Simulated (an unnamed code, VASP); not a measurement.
# Cross-check of Te (Tellurium) between VASP and the unnamed code, part 2 of 2

Aim: how closely do two programs agree when they are given the same cell, functional and k mesh? The cell is taken from a series of runs on this material, whose earlier steps may have relaxed, scaled, displaced or heated it; both programs get it as it stands.

VASP 6.6.1 and the unnamed code.

So far: The structure; VASP: zone-centre phonons, PBEsol.

## 3. The unnamed code: zone-centre phonons, PBEsol

Level of this step: the unnamed code beside VASP: Kohn-Sham DFT, plane waves, PBEsol (unnamed code).

The unnamed code runs on its PAW soft_1 files.

The same cell, functional, mesh and smearing now go to the unnamed code, which takes its cutoff from its data sets.

File input.yaml:

```yaml
crystal:
  lattice:
    - [4.4029203701, 0.0, 0.0]
    - [-2.2014601851, 3.8130408913, 0.0]
    - [0.0, 0.0, 5.9559820303]
  atoms:
    - { symbol: Te, position: [0.2764513378, 0.0, 0.3333333333] }
    - { symbol: Te, position: [0.0, 0.2764513378, 0.6666666667] }
    - { symbol: Te, position: [0.7235486622, 0.7235486622, 0.0] }
kpoints:
  mp_grid: { grid: [12, 12, 8] }
hamiltonian:
  xc: pbesol
  pseudopotentials: { kind: paw, paw: { folder: soft_1 }, xc_functional: pbe }
scf:
  occupations: { method: methfessel_paxton, width: 0.2 }
output:
  eigenvalues: true
phonons:
  method: dfpt
```

Command:

```
$ dft run input.yaml --threads 4 --pin off --max-ram 10240MiB --backend cpu --events-out ev --progress --plain --runs-dir out
```

Numbers of over 12 decimals in the logs are rounded to 6 here.

The program printed:

```text
zone centre: on kpoints.mp_grid the ground state, and the responses unless they are solved on pairs of k-points, stand on 320 of the mesh's 1152 k-points, reduced under 2 symmetry operations, with k and −k counted as one. Each operation leaves every solved displacement unchanged or reverses it
Engine: dft, aarch64-unknown-linux-gnu
Pseudopotentials: kind: paw
Pseudopotential: Te, paw, valence charge 16, recommended cutoff 420 eV (normal), soft_1/Te.paw
Functional definition: PBEsol
  exchange = pbesol_x
  correlation = pbesol_c
Crystal: 3 atoms, lattice volume = 99.992 Å³
Basis set: ecut = 420 eV, 1945 PW (Γ), exchange–correlation on 60×60×96 points (8 copies of the dense FFT grid, shifted against one another)
Bands: 29, of which v1, the nominal top of the filled ones, is band 24 counted from 1 (23 counted from 0)
Symmetry: 6 space group operations
k-points: 320 of 1152 (irreducible under 2 space group operations, time reversal used)
Non-local potential: Te, projectors of the file, l = 0: 2, l = 1: 2, l = 2: 2, l = 3: 1
PAW form: soft (Blöchl's): semilocal exchange-correlation on the pseudo side does not see the compensation charge
PAW frozen core: Te, regenerated for the run's functional, and the local potential with it (the file was generated under x = pbe(κ = 0.804, μ = 0.219515), c = pbe(β = 0.066725))
PAW one-centre angular grid: Te, 590 points (default); XC on 64 Gauss nodes
Initial density: superposition of atomic densities (chi_scale 0.1, normalization cell)
Initial wavefunctions: pseudopotential atomic-orbital guess
Functional: x = pbesol(κ = 0.804, μ = 0.123457), c = pbesol(β = 0.046)
SCF iter   1: F=—  HF=-20704.820086 eV  |F-HF|=—  |Δ(HF+E_count)|=         —  Δρ=1.48e-2  dr2=1.63e-1  ethr=3.10e-3  ⟨swp⟩=8.5  Hψ=45599  notcnv=0
preconditioner: auto → Resta (q_TF=auto, 2.414 Å⁻¹)  ε∞=4.3  [insulator: Δε(μ)=0.254 eV  Ē_g=8.613 eV  σ=0.200 eV  W_gap=0.61  n_scr=22 (ndim 8)  ℏωp=15.8 eV  f_vac=0.008  D(μ)=-0.04/eV (n_scr^D=0)  ε∞_Penn≈4.3]
SCF iter   2: F=—  HF=-20704.796380 eV  |F-HF|=—  |Δ(HF+E_count)|=   2.37e-2  S|Δr|=    0.00e0  Δρ=8.54e-3  dr2=5.28e-2  ethr=3.39e-4  ⟨swp⟩=1.0  Hψ=11842  notcnv=0
SCF iter   3: F=—  HF=-20704.787709 eV  |F-HF|=—  |Δ(HF+E_count)|=   8.67e-3  S|Δr|=    0.00e0  Δρ=6.84e-4  dr2=3.76e-4  ethr=1.10e-4  ⟨swp⟩=2.2  Hψ=13067  notcnv=0
SCF iter   4: F=—  HF=-20704.787857 eV  |F-HF|=—  |Δ(HF+E_count)|=   1.48e-4  S|Δr|=    0.00e0  Δρ=2.19e-4  dr2=4.39e-5  ethr=7.84e-7  ⟨swp⟩=2.0  Hψ=16916  notcnv=0
SCF iter   5: F=—  HF=-20704.787877 eV  |F-HF|=—  |Δ(HF+E_count)|=   1.98e-5  S|Δr|=    0.00e0  Δρ=7.62e-5  dr2=7.40e-6  ethr=9.14e-8  ⟨swp⟩=2.0  Hψ=16874  notcnv=0
SCF iter   6: F=—  HF=-20704.787880 eV  |F-HF|=—  |Δ(HF+E_count)|=   3.00e-6  S|Δr|=    0.00e0  Δρ=1.67e-5  dr2=3.94e-7  ethr=1.54e-8  ⟨swp⟩=2.0  Hψ=12177  notcnv=0
SCF iter   7: F=—  HF=-20704.787881 eV  |F-HF|=—  |Δ(HF+E_count)|=   1.40e-6  S|Δr|=    0.00e0  Δρ=2.73e-6  dr2=7.83e-9  ethr=8.21e-10  ⟨swp⟩=2.0  Hψ=12324  notcnv=0
SCF iter   8: F=—  HF=-20704.787881 eV  |F-HF|=—  |Δ(HF+E_count)|=   1.16e-8  S|Δr|=    0.00e0  Δρ=7.35e-7  dr2=4.32e-10  ethr=1.63e-11  ⟨swp⟩=2.9  Hψ=17885  notcnv=0
SCF iter   9: F=—  HF=-20704.787881 eV  |F-HF|=—  |Δ(HF+E_count)|=  2.62e-10  S|Δr|=    0.00e0  Δρ=1.91e-7  dr2=2.74e-11  ethr=1.00e-12  ⟨swp⟩=2.0  Hψ=17057  notcnv=0
SCF iter  10: F=-20704.787881 eV  HF=-20704.787881 eV  |F-HF|=7.28e-12  |Δ(HF+E_count)|=  3.64e-12  S|Δr|=    0.00e0  Δρ=5.53e-8  dr2=1.99e-12  ethr=1.00e-12  ⟨swp⟩=9.5  Hψ=51362  notcnv=0
SCF 1 converged in 10 iterations: F = -20704.787881 eV  dr2 = 1.99e-12
  greatest PAW one-centre occupation: 0.998 electrons in one spin orbital (limit 2), on the Te atom at site 1 (counted from 0), in its partial waves of l = 2
DFPT response loops at Γ: preconditioner auto → Kerker (q_TF=auto, 2.414 Å⁻¹) (partly filled bands, converged f_vac=0.017); β = 1.00, the filter's whole step (`scf.mixing.beta` (0.50) is not read by the response loops under this deck's `scf.mixing.preconditioner`; to damp them name `kerker` or `kerker_dos`, under which they read `scf.mixing.beta`, and type it under 1.00, their step now; both keys bind the ground state too); Broyden in place of MSR1
SCF converged after 10 iterations
Stability not checked: this state was not tested for a lower state beside it, because cold or Methfessel-Paxton smearing, or corrected tetrahedra, fill the levels in a way that the test cannot read (fill_not_monotonic; see scf.lower_state_search)
Free energy (F): -20704.787881 eV
Harris-Foulkes:  -20704.787881 eV  (|F-HF|=7.28e-12)
Internal energy: -20704.790608 eV  (E = F + TS)
E sigma→0 (E₀):  -20704.788563 eV
Entropy (-TS):   0.002726 eV (0.909 meV/atom)
Fermi energy:    9.042544 eV
Step filling:    the computed levels leave a gap of 0.0805 eV = 0.4 smearing widths at the electron count; against every level under it full and every level over it empty, smearing changes F+E_penalty+E_count by +0.287 meV and its σ→0 estimate by -0.395 meV
--- Per-component energies (eV) ---
  E_band       = -791.689647
  E_kinetic    = 515.685245
  E_local      = -4855.748170  (includes V_loc(G=0)·N_el)
  E_nonlocal   = 200.650570
  E_hartree    = 2415.266822
  E_xc         = -365.326938
  E_vxc        = -306.374445  (∫ρ·V_xc dr)
  E_paw        = -13773.652478  (= ΣΔE_a)
  E_vpaw       = -1176.436713  (= ΣTr[D̂ρ^β])
  E_aug_tail   = 0.000263  (compensation charges beyond the density's cutoff)
  E_ewald      = -4842.790356
  E_core_change = 1.124434  (= ΣΔE_core)
  E_smearing   = 0.002726  (= −TS)
  E_closure    = 0.000000  (closes the sum)
  Σ components = -20704.787881   (vs F -20704.787881, Δ=0.00e0)
--- Band table (eV; the first three rows and the last of 320) ---
  k-point 0: bands = [... 20 lower, 6.2293, 7.1956, 7.1956, 7.9352, 9.8867, 9.8867, 10.5069, 13.8081, ... 1 higher]
  k-point 1: bands = [... 20 lower, 6.4064, 7.2622, 7.2832, 7.9459, 9.7595, 9.7921, 10.3382, 13.4620, ... 1 higher]
  k-point 2: bands = [... 20 lower, 6.4263, 7.4063, 7.5163, 7.9748, 9.4954, 9.5664, 9.9468, 13.1058, ... 1 higher]
  k-point 319: bands = [... 20 lower, 4.3942, 7.4997, 7.8772, 8.5633, 9.6062, 10.5499, 10.5619, 13.8720, ... 1 higher]
--- Phonons (Γ-DFPT): 3 representative perturbations + reference, on 320 of 1152 k-points (Σ response iterations 9) ---
  k mesh reduced under 2 symmetry operations, with k and −k counted as one. Each operation leaves every solved displacement unchanged or reverses it
  ASR residual: 3.615e-5 → 0.000e0 eV/Å²; symmetrization residual: 3.466e-6 eV/Å²
  ASR residual per site (eV/Å²): 3.61e-5 3.41e-5 3.41e-5
  Γ frequencies (cm⁻¹): 0.00 0.00 0.00 81.24 81.24 86.75 101.85 127.04 127.04
  non-analytic LO–TO correction: not included (Born effective charges unavailable; polar crystals: no LO–TO splitting at Γ)
```

Run time: 2.8 min. Hardware: 4 threads of Arm Neoverse N1, shared host; peak memory 2.6 GiB.

In the SCF lines HF is the Harris–Foulkes energy and dr2 the Hartree energy of the density residual, in eV; the loop may stop once dr2 is under the threshold and the program's other checks hold. Hψ counts applications of the Hamiltonian.

## 4. Differences

Known differences besides the potentials themselves: the data sets hold 48 valence electrons in the unnamed code (on its PAW soft_1 files) and 18 in VASP; the cutoff is 420 eV in the unnamed code and 500 eV in VASP; the unnamed code makes its cores anew for this functional, VASP keeps those of its PBE data sets. Total energies have different zeros and are not compared.

Compared:

```
                  quantity  unnamed  VASP  difference
optical mode 1 to 2 (cm⁻¹)    81.2   81.1     +0.11 %
     optical mode 3 (cm⁻¹)    86.8   86.6     +0.21 %
     optical mode 4 (cm⁻¹)   101.8  103.3     -1.44 %
optical mode 5 to 6 (cm⁻¹)   127.0  127.3     -0.23 %
```

Our record labels this cell a metal in the unnamed code alone; each run is judged by its own test, so with a small gap or wide smearing the label says little about the levels. Modes are paired by rising frequency, not by their patterns, so a pair may set unlike modes beside each other; they are those without the splitting of longitudinal modes.

## 5. What came out

| Item | Value |
| --- | --- |
| r.m.s. difference of the optical zone-centre modes, each program's sorted by frequency (zone-centre phonons, PBEsol) | 0.64 cm⁻¹ |
| difference in optical mode 4 (zone-centre phonons, PBEsol) | -1.4 % |

**Reading.** The r.m.s. difference of the optical zone-centre modes, each program's sorted by frequency is 0.64 cm⁻¹ (zone-centre phonons, PBEsol). The data sets hold unlike numbers of valence electrons (48 in the unnamed code and 18 in VASP), so part of the differences may come from the potentials. Among the rows given in per cent, the largest difference of the zone-centre phonons, PBEsol pair is in optical mode 4, -1.4 %. Such differences can come from data sets, numerical settings and the points named under the comparisons, not from the functional's error against experiment.

[Lines on the potential files, build, host, timing and source positions are cut from VASP's logs without a mark.]

[Logs are printed without paths, hosts, clocks, repeated set-up lines and the standing remarks that a program may print on its own settings, such as how far it seeks lower states.]

[Hosts, paths, dates, database ids (printed as entryN), source tags and the programs' standing remarks are cut or masked in the printed files.]

[VASP runs that did not converge can be left out without a line of their own.]
